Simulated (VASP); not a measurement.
# NaNO3 (R32) in VASP: single point with LDA

Aim: the single point of NaNO3 with LDA.

All numbers are computed with VASP 6.6.1; they aren't measurements. Logs are shortened: lines on timing, memory, paths and dates and some standing lists are left out, and cuts for length are marked.

## Step 1: The undisturbed crystal

The structure is trigonal, space group R32 (No. 155). The conventional cell has a = 5.007 Å, b = 5.007 Å, c = 8.581 Å, α = 90.00°, β = 90.00°, γ = 120.00°. Na (site symmetry 32) has 6 O at 2.38 Å as nearest neighbours. O (site symmetry 2) is surrounded by 1 N at 1.26 Å. Around N (site symmetry 32) lie 3 O at 1.26 Å.

The cell comes from a database or a generator and needn't be the stable form of this composition.

## Step 2: Single point, LDA (volume scaled by 0.92)

Input file INCAR:

```
SYSTEM = NaNO3
PREC = Accurate
ENCUT = 520
EDIFF = 1E-6
ISMEAR = -1
SIGMA = 0.02
LREAL = .False.
LASPH = .True.
NELM = 80
ALGO = Normal
ISIF = 2
LWAVE = .False.
LCHARG = .True.
LELF = .True.
LVHAR = .True.
NBANDS = 23
```

Input file KPOINTS:

```
Automatic mesh
0
Gamma
  8 8 8
  0 0 0
```

Input file POSCAR:

```
NaNO3
1.0
    2.4348405419      1.4057558424      2.7820338555
   -2.4348405419      1.4057558424      2.7820338555
    0.0000000000     -2.8115116846      2.7820338555
Na O N
1 3 1
Direct
    0.0000000000      0.0000000000      0.0000000000
    0.7514317400      0.2485682600      0.5000000000
    0.2485682600      0.5000000000      0.7514317400
    0.5000000000      0.7514317400      0.2485682600
    0.5000000000      0.5000000000      0.5000000000
```

Potentials or basis: VASP PAW LDA potentials, release 64 (Na_pv, O, N).

Launch:

```
$ cat potpaw_LDA.64/Na_pv/POTCAR potpaw_LDA.64/O/POTCAR potpaw_LDA.64/N/POTCAR > POTCAR
$ mpirun -np 1 vasp_std > vasp.out
```

OUTCAR:

```text
SYSTEM = NaNO3
   PREC = Accurate
   ENCUT = 520
   EDIFF = 1E-6
   ISMEAR = -1
   LREAL = .False.
   LASPH = .True.
   NELM = 80
   ISIF = 2

 ion  position               nearest neighbor table
   1  0.000  0.000  0.000-   4 2.32   3 2.32   2 2.32   2 2.32   3 2.32   4 2.32
   2  0.751  0.249  0.500-   5 1.22   1 2.32   1 2.32
   3  0.249  0.500  0.751-   5 1.22   1 2.32   1 2.32
   4  0.500  0.751  0.249-   5 1.22   1 2.32   1 2.32
   5  0.500  0.500  0.500-   2 1.22   3 1.22   4 1.22

  LATTYP: Found a trigonal (rhomboedric) cell.
 ALAT       =     3.9552889055
 COS(alpha) =     0.2420952614

  Lattice vectors:

 A1 = (   2.4348405419,   1.4057558424,   2.7820338555)
 A2 = (  -2.4348405419,   1.4057558424,   2.7820338555)
 A3 = (   0.0000000000,  -2.8115116846,   2.7820338555)

Analysis of symmetry for initial positions (statically):
=====================================================================
 Subroutine PRICEL returns:
 Original cell was already a primitive cell.

 Routine SETGRP: Setting up the symmetry group for a
 trigonal (rhombohedral) supercell.

 Subroutine GETGRP returns: Found  6 space group operations
 (whereof  6 operations were pure point group operations)
 out of a pool of 12 trial point group operations.

The static configuration has the point symmetry D_3 .

Analysis of symmetry for dynamics (positions and initial velocities):
=====================================================================
 Subroutine PRICEL returns:
 Original cell was already a primitive cell.

 Routine SETGRP: Setting up the symmetry group for a
 trigonal (rhombohedral) supercell.

 Subroutine GETGRP returns: Found  6 space group operations
 (whereof  6 operations were pure point group operations)
 out of a pool of 12 trial point group operations.

The dynamic configuration has the point symmetry D_3 .

 Subroutine INISYM returns: Found  6 space group operations
 (whereof  6 operations are pure point group operations),
 and found     1 'primitive' translations

----------------------------------------------------------------------------------------

                                     Primitive cell

  volume of cell :      57.1339

  direct lattice vectors                    reciprocal lattice vectors
     2.434840542  1.405755842  2.782033855     0.205352257  0.118560181  0.119816419
    -2.434840542  1.405755842  2.782033855    -0.205352257  0.118560181  0.119816419
     0.000000000 -2.811511685  2.782033855     0.000000000 -0.237120361  0.119816419

  length of vectors
     3.955288906  3.955288906  3.955288905     0.265672806  0.265672806  0.265672806

  position of ions in fractional coordinates (direct lattice)
     0.000000000  0.000000000  0.000000000
     0.751431740  0.248568260  0.500000000
     0.248568260  0.500000000  0.751431740
     0.500000000  0.751431740  0.248568260
     0.500000000  0.500000000  0.500000000

  ion indices of the primitive-cell ions
   primitive index   ion index
                 1           1
                 2           2
                 3           3
                 4           4
                 5           5

----------------------------------------------------------------------------------------

 KPOINTS: Automatic mesh

Automatic generation of k-mesh.
 Grid dimensions read from file:
 generate k-points for:    8    8    8

 Generating k-lattice:

  Cartesian coordinates                     Fractional coordinates (reciprocal lattice)
     0.025669032  0.014820023  0.014977052     0.125000000 -0.000000000  0.000000000
    -0.025669032  0.014820023  0.014977052    -0.000000000  0.125000000  0.000000000
     0.000000000 -0.029640045  0.014977052     0.000000000  0.000000000  0.125000000

  Length of vectors
     0.033209101  0.033209101  0.033209101

  Shift w.r.t. Gamma in fractional coordinates (k-lattice)
     0.000000000  0.000000000  0.000000000

 Subroutine IBZKPT returns following result:
 ===========================================

 Found     65 irreducible k-points:

 Following reciprocal coordinates:
            Coordinates               Weight
  0.000000  0.000000  0.000000      1.000000
  0.125000 -0.000000  0.000000      6.000000
  0.250000 -0.000000  0.000000      6.000000
  0.375000 -0.000000 -0.000000      6.000000
  0.500000 -0.000000  0.000000      3.000000
  0.125000  0.125000  0.000000      6.000000
[... 16 lines left out ...]
  0.250000  0.125000  0.125000      6.000000
  0.375000  0.125000  0.125000      6.000000
 [... further k-points ...]
   k-points           NKPTS =     65   k-points in BZ     NKDIM =     65   number of bands    NBANDS=     23
   number of dos      NEDOS =    301   number of ions     NIONS =      5
   total plane-waves  NPLWV =  27000
   dimension x,y,z NGX =    30 NGY =   30 NGZ =   30
   dimension x,y,z NGXF=    60 NGYF=   60 NGZF=   60
   ions per type =               1   3   1
   NGX,Y,Z   is equivalent  to a cutoff of  12.61, 12.61, 12.61 a.u.
   NGXF,Y,Z  is equivalent  to a cutoff of  25.22, 25.22, 25.22 a.u.
 SYSTEM =  NaNO3
   PREC   = accura    normal or accurate (medium, high low for compatibility)
   ISTART =      0    job   : 0-new  1-cont  2-samecut
   ICHARG =      2    charge: 1-file 2-atom 10-const
   ISPIN  =      1    spin polarized calculation?
   LNONCOLLINEAR =      F non collinear calculations
   LSORBIT =      F    spin-orbit coupling
   LASPH  =      T    aspherical Exc in radial PAW
   ENCUT  =  520.0 eV  38.22 Ry    6.18 a.u.   7.35  7.35  7.35*2*pi/ulx,y,z
   NELM   =     80;   NELMIN=  2; NELMDL= -5     # of ELM steps
   EDIFF  = 0.1E-05   stopping-criterion for ELM
   LREAL  =      F    real-space projection
   EDIFFG = 0.1E-04   stopping-criterion for IOM
   NSW    =      0    number of steps for IOM
   IBRION =     -1    ionic relax: 0-MD 1-quasi-New 2-CG
   NFREE  =      0    steps in history (QN), initial steepest desc. (CG)
   ISIF   =      2    stress and relaxation
   ISYM   =      2    0-nonsym 1-usesym 2-fastsym
   POTIM  = 0.5000    time-step for ionic-motion
   TEBEG  =    0.0;   TEEND  =   0.0 temperature during run
   PSTRESS=    0.0 pullay stress
   NELECT =      30.0000    total number of electrons
   NUPDOWN=      -1.0000    fix difference up-down
   EMIN   =  10.00;   EMAX   =-10.00  energy-range for DOS
   EFERMI =   0.00;   METHOD = LEGACY
   ISMEAR =    -1;   SIGMA  =   0.02  broadening in eV -4-tet -1-fermi 0-gaus
   EFERMI_NEDOS =   21; number of points for ismear=-14 and -15
   IALGO  =     38    algorithm
   IMIX   =      4    mixing-type and parameters
     AMIX     =   0.40;   BMIX     =  1.00
     AMIX_MAG =   1.60;   BMIX_MAG =  1.00
  volume/ion in A,a.u.               =      11.43        77.11
  Fermi-wavevector in a.u.,A,eV,Ry     =   1.320740  2.495836 23.733367  1.744353
  Thomas-Fermi vector in A             =   2.450544
   LORBIT       =      0    0 simple, 1 ext, 2 COOP (PROOUT), +10 PAW based schemes
   GGA     = CA    functional components
   LHFCALC =     F    Hartree Fock is set to
   AEXX    =    0.0000 exact exchange contribution
   IVDW    =     0    specifies the selected vdW correction
   LEPSILON=     F    determine dielectric tensor
   LRPA    =     F    only Hartree local field effects (RPA)
 non-spin polarized calculation
  energy-cutoff  :      520.00
  volume of cell :       57.13
 maximum number of plane-waves:      1557
 NGX is ok and might be reduce to    30
   NGX = 15   NGY = 15   NGZ = 15

 number of electron      29.9999984 magnetization

 Free energy of the ion-electron system (eV)
  ---------------------------------------------------
  ext. energy  EPLUGINS =         0.00000000
  ---------------------------------------------------
  free energy    TOTEN  =       -32.26473665 eV

  energy without entropy =      -32.26473665  energy(sigma->0) =      -32.26473665

 E-fermi :   0.4650     XC(G=0):  -9.9025

 val. band max:       -0.0066998030   @ k =  -0.3750   0.3750   0.0000
 cond. band min:       2.9197041781   @ k =   0.5000   0.5000   0.5000
 fundamental gap:      2.9264039810
 Fermi energy:         0.4649591806

 k-point     1 :       0.0000    0.0000    0.0000
  band No.  band energies     occupation
      1     -26.5109      2.00000
      2     -20.8565      2.00000
      3     -20.8565      2.00000
      4     -20.6118      2.00000
      5     -20.3241      2.00000
      6     -20.3241      2.00000
[... 15 lines left out ...]
     22      13.6922      0.00000
     23      13.6922      0.00000

 k-point     2 :       0.1250   -0.0000    0.0000
  band No.  band energies     occupation
      1     -26.5052      2.00000
      2     -20.8719      2.00000
      3     -20.8155      2.00000
      4     -20.6145      2.00000
      5     -20.3656      2.00000
      6     -20.3280      2.00000
[... 15 lines left out ...]
     22      13.7225      0.00000
     23      13.8478      0.00000

 k-point     3 :       0.2500   -0.0000    0.0000
  band No.  band energies     occupation
      1     -26.4909      2.00000
      2     -20.8569      2.00000
      3     -20.7560      2.00000
      4     -20.6241      2.00000
      5     -20.4479      2.00000
      6     -20.3643      2.00000
[... 15 lines left out ...]
     22      13.7101      0.00000
     23      14.1168      0.00000
[... 495 lines left out ...]
 k-point    23 :       0.2500    0.1250    0.1250
  band No.  band energies     occupation
      1     -26.4852      2.00000
      2     -20.9361      2.00000
      3     -20.7245      2.00000
      4     -20.6256      2.00000
      5     -20.4386      2.00000
      6     -20.3180      2.00000
[... 15 lines left out ...]
     22      12.9479      0.00000
     23      14.7183      0.00000

 k-point    24 :       0.3750    0.1250    0.1250
  band No.  band energies     occupation
      1     -26.4703      2.00000
      2     -20.9130      2.00000
      3     -20.6927      2.00000
      4     -20.6567      2.00000
      5     -20.4566      2.00000
      6     -20.3764      2.00000
[... 15 lines left out ...]
     22      13.5314      0.00000
     23      14.4283      0.00000

 [... further k-points ...]

------------------------ aborting loop because EDIFF is reached ----------------------------------------

  FORCE on cell =-STRESS in cart. coord.  units (eV):
  Direction    XX          YY          ZZ          XY          YZ          ZX
  --------------------------------------------------------------------------------------
  -------------------------------------------------------------------------------------
  Total        4.4460956      4.4460956     -0.0933946      0.0000000     -0.0000000      0.0000000
  in kB      124.6795689    124.6795690     -2.6190174      0.0000000     -0.0000000      0.0000000
  external PRESSURE =      82.2467068 kB  Pullay stress =       0.0000000 kB

 VOLUME and BASIS-vectors are now :
 -----------------------------------------------------------------------------
  energy-cutoff  :      520.00
  volume of cell :       57.13
      direct lattice vectors                 reciprocal lattice vectors
     2.434840542  1.405755842  2.782033855     0.205352257  0.118560181  0.119816419
    -2.434840542  1.405755842  2.782033855    -0.205352257  0.118560181  0.119816419
     0.000000000 -2.811511685  2.782033855     0.000000000 -0.237120361  0.119816419

 POSITION                                       TOTAL-FORCE (eV/Angst)
 -----------------------------------------------------------------------------------
      0.00000      0.00000      0.00000         0.000000     -0.000000      0.000000
      1.22439      0.00000      4.17305         2.284744     -0.000000     -0.000000
     -0.61220     -1.06035      4.17305        -1.142372     -1.978646      0.000000
     -0.61220      1.06035      4.17305        -1.142372      1.978646      0.000000
      0.00000      0.00000      4.17305         0.000000     -0.000000      0.000000
 -----------------------------------------------------------------------------------
    total drift:                                0.000000     -0.000000      0.000000

  FREE ENERGIE OF THE ION-ELECTRON SYSTEM (eV)
  ---------------------------------------------------
  free  energy   TOTEN  =       -32.2647366474 eV

  energy  without entropy=      -32.2647366474  energy(sigma->0) =      -32.26473665
```

It took 43 s on 1 thread of AMD EPYC 7R13 (Zen 3), shared host; peak memory 0.16 GiB.

Results:

| Property | Result |
| --- | --- |
| Free energy | -32.2647 eV |
| Pressure | 8.2 GPa |
| Largest force | 2.285 eV/Å |
| Band gap on the k mesh | 2.93 eV, indirect (least direct gap 3.62 eV) |

Forces in eV/Å, atoms in the order of the input:
```
Na   0.000  0.000  0.000
O    2.285  0.000  0.000
O   -1.142 -1.979  0.000
O   -1.142  1.979  0.000
N    0.000  0.000  0.000
```

Stress tensor (GPa, compression positive):
```
12.47  0.00  0.00
 0.00 12.47  0.00
 0.00  0.00 -0.26
```

Levels at points of the mesh, in eV from the valence-band top:
```tsv
k point	band 11	band 12	band 13	band 14	band 15	band 16	band 17	band 18	band 19	band 20
(0.00, 0.00, 0.00)	-2.33	-2.33	-1.90	-1.90	-0.43	4.17	5.63	11.02	11.02	11.83
(0.50, 0.00, 0.00)	-2.88	-2.56	-2.20	-1.62	-0.06	3.97	7.59	9.50	9.95	11.65
(0.50, 0.50, 0.00)	-2.58	-2.55	-2.43	-1.25	-0.04	3.70	9.36	9.56	9.69	10.28
(0.50, 0.50, 0.50)	-2.04	-2.04	-1.45	-1.45	-0.69	2.93	9.60	10.72	10.72	10.85
```

Caveat: the standard files for N, O and F lose accuracy on very short bonds; forces of over 1 eV/Å show positions far from the minimum, so gaps and moduli don't describe the material at rest. A k mesh can miss the band edges.
